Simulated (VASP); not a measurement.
# ZrHg (P4/mmm) in VASP: a series of runs

ZrHg is run at these levels: PBEsol; tasks: single point.

All numbers are computed with VASP 6.6.1; they aren't measurements. Logs are shortened: lines on timing, memory, paths and dates and some standing lists are left out, and cuts for length are marked.

## (1) The cell of the first run

It takes space group P4/mmm (No. 123, tetragonal). The conventional cell has a = 3.096 Å, b = 3.096 Å, c = 4.308 Å, α = 90.00°, β = 90.00°, γ = 90.00°. Zr (site symmetry 4/mmm) has 8 Hg at 3.07 Å and 4 Zr at 3.10 Å within 4.0 Å. Within 4.0 Å of Hg (site symmetry 4/mmm) lie 8 Zr at 3.07 Å and 4 Hg at 3.10 Å.

## (2) Single point, PBEsol

Contents of INCAR:

```
SYSTEM = ZrHg
ALGO     = Normal         ! electronic algorithm
EDIFF    = 1E-6           ! SCF threshold, eV
ENCUT    = 500            ! plane-wave cutoff, eV
GGA      = PS             ! functional
GGA_COMPAT= .FALSE.      
ISIF     = 2              ! what is computed and relaxed
ISMEAR   = 0              ! smearing method
LASPH    = .TRUE.         ! aspherical terms in the spheres
LCHARG   = .FALSE.        ! write CHGCAR
LREAL    = .FALSE.        ! projectors in reciprocal space
LWAVE    = .FALSE.        ! write WAVECAR
NBANDS   = 19             ! bands
NELM     = 120            ! most SCF steps
PREC     = Accurate       ! precision mode
SIGMA    = 0.15           ! smearing width, eV
```

Contents of KPOINTS:

```
k-points
0
G
  16 16 12
  0 0 0
```

Contents of POSCAR:

```
ZrHg
1.0
    3.0962330580      0.0000000000      0.0000000000
    0.0000000000      3.0962330580      0.0000000000
    0.0000000000      0.0000000000      4.3078666808
Zr Hg
1 1
Direct
    0.5000000000      0.5000000000      0.5000000000
    0.0000000000      0.0000000000      0.0000000000
```

Potentials or basis: VASP PAW PBE potentials, release 64 (Zr_sv, Hg).

Launch:

```sh
$ cat potpaw_PBE.64/Zr_sv/POTCAR potpaw_PBE.64/Hg/POTCAR > POTCAR
$ mpirun -np 1 vasp_std > vasp.out
```

OUTCAR:

```text
SYSTEM = ZrHg
   EDIFF = 1E-6
   ENCUT = 500
   GGA = PS
   ISIF = 2
   ISMEAR = 0
   LASPH = .TRUE.
   LREAL = .FALSE.
   NELM = 120
   PREC = Accurate

 ion  position               nearest neighbor table
   1  0.500  0.500  0.500-   2 3.07   2 3.07   2 3.07   2 3.07   2 3.07   2 3.07   2 3.07   2 3.07

   2  0.000  0.000  0.000-   1 3.07   1 3.07   1 3.07   1 3.07   1 3.07   1 3.07   1 3.07   1 3.07

  LATTYP: Found a simple tetragonal cell.
 ALAT       =     3.0962330580
 C/A-ratio  =     1.3913250715

  Lattice vectors:

 A1 = (   3.0962330580,   0.0000000000,   0.0000000000)
 A2 = (   0.0000000000,   3.0962330580,   0.0000000000)
 A3 = (   0.0000000000,   0.0000000000,   4.3078666808)

Analysis of symmetry for initial positions (statically):
=====================================================================
 Subroutine PRICEL returns:
 Original cell was already a primitive cell.

 Routine SETGRP: Setting up the symmetry group for a
 simple tetragonal supercell.

 Subroutine GETGRP returns: Found 16 space group operations
 (whereof 16 operations were pure point group operations)
 out of a pool of 16 trial point group operations.

The static configuration has the point symmetry D_4h.

Analysis of symmetry for dynamics (positions and initial velocities):
=====================================================================
 Subroutine PRICEL returns:
 Original cell was already a primitive cell.

 Routine SETGRP: Setting up the symmetry group for a
 simple tetragonal supercell.

 Subroutine GETGRP returns: Found 16 space group operations
 (whereof 16 operations were pure point group operations)
 out of a pool of 16 trial point group operations.

The dynamic configuration has the point symmetry D_4h.

 Subroutine INISYM returns: Found 16 space group operations
 (whereof 16 operations are pure point group operations),
 and found     1 'primitive' translations

----------------------------------------------------------------------------------------

                                     Primitive cell

  volume of cell :      41.2980

  direct lattice vectors                    reciprocal lattice vectors
     3.096233058  0.000000000  0.000000000     0.322973104  0.000000000  0.000000000
     0.000000000  3.096233058  0.000000000     0.000000000  0.322973104  0.000000000
     0.000000000  0.000000000  4.307866681     0.000000000  0.000000000  0.232133461

  length of vectors
     3.096233058  3.096233058  4.307866681     0.322973104  0.322973104  0.232133461

  position of ions in fractional coordinates (direct lattice)
     0.500000000  0.500000000  0.500000000
     0.000000000  0.000000000  0.000000000

  ion indices of the primitive-cell ions
   primitive index   ion index
                 1           1
                 2           2

----------------------------------------------------------------------------------------

 KPOINTS: k-points

Automatic generation of k-mesh.
 Grid dimensions read from file:
 generate k-points for:   16   16   12

 Generating k-lattice:

  Cartesian coordinates                     Fractional coordinates (reciprocal lattice)
     0.020185819  0.000000000  0.000000000     0.062500000  0.000000000  0.000000000
     0.000000000  0.020185819  0.000000000     0.000000000  0.062500000  0.000000000
     0.000000000  0.000000000  0.019344455     0.000000000  0.000000000  0.083333333

  Length of vectors
     0.020185819  0.020185819  0.019344455

  Shift w.r.t. Gamma in fractional coordinates (k-lattice)
     0.000000000  0.000000000  0.000000000

 Subroutine IBZKPT returns following result:
 ===========================================

 Found    315 irreducible k-points:

 Following reciprocal coordinates:
            Coordinates               Weight
  0.000000  0.000000  0.000000      1.000000
  0.062500  0.000000  0.000000      4.000000
  0.125000  0.000000  0.000000      4.000000
  0.187500  0.000000  0.000000      4.000000
  0.250000  0.000000  0.000000      4.000000
  0.312500  0.000000  0.000000      4.000000
[... 16 lines left out ...]
  0.437500  0.125000  0.000000      8.000000
  0.500000  0.125000  0.000000      4.000000
 [... further k-points ...]
   k-points           NKPTS =    315   k-points in BZ     NKDIM =    315   number of bands    NBANDS=     19
   number of dos      NEDOS =    301   number of ions     NIONS =      2
   total plane-waves  NPLWV =  18432
   dimension x,y,z NGX =    24 NGY =   24 NGZ =   32
   dimension x,y,z NGXF=    48 NGYF=   48 NGZF=   64
   ions per type =               1   1
   NGX,Y,Z   is equivalent  to a cutoff of  12.89, 12.89, 12.35 a.u.
   NGXF,Y,Z  is equivalent  to a cutoff of  25.77, 25.77, 24.70 a.u.
 SYSTEM =  ZrHg
   PREC   = accura    normal or accurate (medium, high low for compatibility)
   ISTART =      0    job   : 0-new  1-cont  2-samecut
   ICHARG =      2    charge: 1-file 2-atom 10-const
   ISPIN  =      1    spin polarized calculation?
   LNONCOLLINEAR =      F non collinear calculations
   LSORBIT =      F    spin-orbit coupling
   LASPH  =      T    aspherical Exc in radial PAW
   ENCUT  =  500.0 eV  36.75 Ry    6.06 a.u.   5.65  5.65  7.85*2*pi/ulx,y,z
   NELM   =    120;   NELMIN=  2; NELMDL= -5     # of ELM steps
   EDIFF  = 0.1E-05   stopping-criterion for ELM
   LREAL  =      F    real-space projection
   EDIFFG = 0.1E-04   stopping-criterion for IOM
   NSW    =      0    number of steps for IOM
   IBRION =     -1    ionic relax: 0-MD 1-quasi-New 2-CG
   NFREE  =      0    steps in history (QN), initial steepest desc. (CG)
   ISIF   =      2    stress and relaxation
   ISYM   =      2    0-nonsym 1-usesym 2-fastsym
   POTIM  = 0.5000    time-step for ionic-motion
   TEBEG  =    0.0;   TEEND  =   0.0 temperature during run
   PSTRESS=    0.0 pullay stress
   NELECT =      24.0000    total number of electrons
   NUPDOWN=      -1.0000    fix difference up-down
   EMIN   =  10.00;   EMAX   =-10.00  energy-range for DOS
   EFERMI =   0.00;   METHOD = LEGACY
   ISMEAR =     0;   SIGMA  =   0.15  broadening in eV -4-tet -1-fermi 0-gaus
   EFERMI_NEDOS =   21; number of points for ismear=-14 and -15
   IALGO  =     38    algorithm
   IMIX   =      4    mixing-type and parameters
     AMIX     =   0.40;   BMIX     =  1.00
     AMIX_MAG =   1.60;   BMIX_MAG =  1.00
  volume/ion in A,a.u.               =      20.65       139.35
  Fermi-wavevector in a.u.,A,eV,Ry     =   1.366162  2.581671 25.393879  1.866397
  Thomas-Fermi vector in A             =   2.492326
   LORBIT       =      0    0 simple, 1 ext, 2 COOP (PROOUT), +10 PAW based schemes
   GGA     = PS    functional components
   LHFCALC =     F    Hartree Fock is set to
   AEXX    =    0.0000 exact exchange contribution
   IVDW    =     0    specifies the selected vdW correction
   LEPSILON=     F    determine dielectric tensor
   LRPA    =     F    only Hartree local field effects (RPA)
 non-spin polarized calculation
 Gauss-broadening in eV      SIGMA  =   0.15
  energy-cutoff  :      500.00
  volume of cell :       41.30
 maximum number of plane-waves:      1064
 NGX is ok and might be reduce to    24
   NGX = 11   NGY = 11   NGZ = 15

 number of electron      23.9999999 magnetization

 Free energy of the ion-electron system (eV)
  ---------------------------------------------------
  ext. energy  EPLUGINS =         0.00000000
  ---------------------------------------------------
  free energy    TOTEN  =       -10.26050901 eV

  energy without entropy =      -10.23638776  energy(sigma->0) =      -10.24844838

 E-fermi :   7.0842     XC(G=0): -11.8132

 val. band max:        7.0829764947   @ k =   0.3750   0.3750   0.1667
 cond. band min:       7.0867503424   @ k =   0.2500   0.1250   0.2500
 fundamental gap:      0.0037738477
 Fermi energy:         7.0841609513

 k-point     1 :       0.0000    0.0000    0.0000
  band No.  band energies     occupation
      1     -41.7394      2.00000
      2     -19.9304      2.00000
      3     -19.3911      2.00000
      4     -19.3911      2.00000
      5      -1.9072      2.00000
      6      -1.2510      2.00000
[... 11 lines left out ...]
     18      15.3289      0.00000
     19      15.3289      0.00000

 k-point     2 :       0.0625    0.0000    0.0000
  band No.  band energies     occupation
      1     -41.7367      2.00000
      2     -19.9275      2.00000
      3     -19.4200      2.00000
      4     -19.3887      2.00000
      5      -1.8297      2.00000
      6      -1.2178      2.00000
[... 11 lines left out ...]
     18      15.5493      0.00000
     19      15.8668      0.00000

 k-point     3 :       0.1250    0.0000    0.0000
  band No.  band energies     occupation
      1     -41.7290      2.00000
      2     -19.9192      2.00000
      3     -19.5016      2.00000
      4     -19.3820      2.00000
      5      -1.6212      2.00000
      6      -1.1020      2.00000
[... 11 lines left out ...]
     18      16.1077      0.00000
     19      16.1207      0.00000

 k-point     4 :       0.1875    0.0000    0.0000
  band No.  band energies     occupation
      1     -41.7175      2.00000
      2     -19.9068      2.00000
      3     -19.6217      2.00000
      4     -19.3718      2.00000
      5      -1.3848      2.00000
      6      -0.8221      2.00000
[... 11 lines left out ...]
     18      16.0957      0.00000
     19      16.9099      0.00000

 k-point     5 :       0.2500    0.0000    0.0000
  band No.  band energies     occupation
      1     -41.7038      2.00000
      2     -19.8922      2.00000
      3     -19.7605      2.00000
      4     -19.3597      2.00000
      5      -1.2256      2.00000
      6      -0.4628      2.00000
[... 11 lines left out ...]
     18      15.9116      0.00000
     19      17.8445      0.00000
[... 334 lines left out ...]
      2     -19.8825      2.00000
      3     -19.8652      2.00000
      4     -19.4527      2.00000
      5      -0.8585      2.00000
      6      -0.4581      2.00000
[... 11 lines left out ...]
     18      15.0589      0.00000
     19      17.4727      0.00000

 k-point    22 :       0.3750    0.1250    0.0000
  band No.  band energies     occupation
      1     -41.6685      2.00000
      2     -19.9944      2.00000
      3     -19.8524      2.00000
      4     -19.4412      2.00000
      5      -0.7898      2.00000
      6      -0.5603      2.00000
[... 11 lines left out ...]
     18      15.2480      0.00000
     19      17.6771      0.00000

 k-point    23 :       0.4375    0.1250    0.0000
  band No.  band energies     occupation
      1     -41.6607      2.00000
      2     -20.0681      2.00000
      3     -19.8438      2.00000
      4     -19.4336      2.00000
      5      -0.7424      2.00000
      6      -0.6268      2.00000
[... 11 lines left out ...]
     18      16.1976      0.00000
     19      17.9328      0.00000

 k-point    24 :       0.5000    0.1250    0.0000
  band No.  band energies     occupation
      1     -41.6580      2.00000
      2     -20.0938      2.00000
      3     -19.8408      2.00000
      4     -19.4309      2.00000
      5      -0.7249      2.00000
      6      -0.6498      2.00000
[... 11 lines left out ...]
     18      16.9984      0.00000
     19      17.5100      0.00000

 [... further k-points ...]

------------------------ aborting loop because EDIFF is reached ----------------------------------------

  FORCE on cell =-STRESS in cart. coord.  units (eV):
  Direction    XX          YY          ZZ          XY          YZ          ZX
  --------------------------------------------------------------------------------------
  -------------------------------------------------------------------------------------
  Total       -0.0624274     -0.0624274     -0.3989940      0.0000000     -0.0000000      0.0000000
  in kB       -2.4219022     -2.4219022    -15.4791603      0.0000000     -0.0000000      0.0000000
  external PRESSURE =      -6.7743216 kB  Pullay stress =       0.0000000 kB

 VOLUME and BASIS-vectors are now :
 -----------------------------------------------------------------------------
  energy-cutoff  :      500.00
  volume of cell :       41.30
      direct lattice vectors                 reciprocal lattice vectors
     3.096233058  0.000000000  0.000000000     0.322973104  0.000000000  0.000000000
     0.000000000  3.096233058  0.000000000     0.000000000  0.322973104  0.000000000
     0.000000000  0.000000000  4.307866681     0.000000000  0.000000000  0.232133461

 POSITION                                       TOTAL-FORCE (eV/Angst)
 -----------------------------------------------------------------------------------
      1.54812      1.54812      2.15393         0.000000      0.000000      0.000000
      0.00000      0.00000      0.00000         0.000000      0.000000      0.000000
 -----------------------------------------------------------------------------------
    total drift:                                0.000000      0.000000     -0.000000

  FREE ENERGIE OF THE ION-ELECTRON SYSTEM (eV)
  ---------------------------------------------------
  free  energy   TOTEN  =       -10.2605090131 eV

  energy  without entropy=      -10.2363877553  energy(sigma->0) =      -10.24844838
```

Wall time 99 s (1 thread of Intel Xeon 8259CL, shared host); peak memory 0.34 GiB.

Results:

- Free energy: -10.2605 eV
- Pressure: -0.7 GPa
- Band gap on the k mesh: zero (bands 12 and 13 overlap by 1.50 eV)

Caveat: the PAW data sets were made with another functional, which shifts forces and pressure a little; spin-orbit coupling is left out, which moves the levels of the heavy elements.

## (3) Single point, PBEsol

Contents of INCAR:

```
SYSTEM = ZrHg
ALGO = Normal ; EDIFF = 1E-6
ENCUT = 500 ; GGA = PS
GGA_COMPAT = .False. ; ISIF = 2
ISMEAR = 0 ; LASPH = .True.
LCHARG = .True. ; LELF = .True.
LREAL = .False. ; LVHAR = .True.
LWAVE = .False. ; NBANDS = 19
NELM = 120 ; PREC = Accurate
SIGMA = 0.15
```

Contents of KPOINTS:

```
k-points
0
Gamma
  16 16 12
  0 0 0
```

Contents of POSCAR:

```
ZrHg
1.0
    2.8834712493      0.0000000000      0.0000000000
    0.0000000000      2.8834712493      0.0000000000
    0.0000000000      0.0000000000      4.9670472331
Zr Hg
1 1
Direct
    0.5000000000      0.5000000000      0.5000000000
    0.0000000000      0.0000000000      0.0000000000
```

Potentials or basis: VASP PAW PBE potentials, release 64 (Zr_sv, Hg).

Launch:

```sh
$ cat potpaw_PBE.64/Zr_sv/POTCAR potpaw_PBE.64/Hg/POTCAR > POTCAR
$ mpirun -np 1 vasp_std > vasp.out
```

It took 1.9 min on 1 thread of Intel Xeon 8259CL, shared host; peak memory 0.35 GiB.

Results (log left out):

| Property | Result |
| --- | --- |
| Free energy | -9.9717 eV |
| Pressure | -0.5 GPa |
| Band gap on the k mesh | zero (bands 12 and 13 overlap by 1.78 eV) |

Stress tensor (GPa, compression positive):
```
 4.03  0.00  0.00
 0.00  4.03  0.00
 0.00  0.00 -9.67
```

Levels at points of the mesh, in eV from the Fermi level:
```
           k point  band 8  band 9  band 10  band 11  band 12  band 13  band 14  band 15  band 16  band 17
(0.00, 0.00, 0.00)   -6.69   -6.69    -6.14    -1.84    -1.46    -0.61     3.96     3.96     5.73     5.76
(0.50, 0.00, 0.00)   -6.92   -6.52    -3.22    -2.43    -2.25    -0.74     2.59     4.25     5.57     6.29
(0.50, 0.50, 0.00)   -7.11   -5.37    -2.49     0.88     0.88     1.57     1.57     2.76     3.89     5.87
(0.00, 0.00, 0.50)   -6.64   -6.64    -6.14    -4.70    -1.55    -0.56     3.39     3.39     5.72     9.75
(0.50, 0.00, 0.50)   -7.00   -6.55    -3.24    -1.62    -0.89     0.37     2.55     2.77     3.38     4.38
(0.50, 0.50, 0.50)   -6.73   -5.37    -3.09    -1.39    -1.39     1.94     2.50     5.63     5.63     7.70
```

Caveat: the stress differs along the axes, from -10 to 4 GPa; the PAW data sets were made with another functional, which shifts forces and pressure a little; spin-orbit coupling is left out, which moves the levels of the heavy elements.
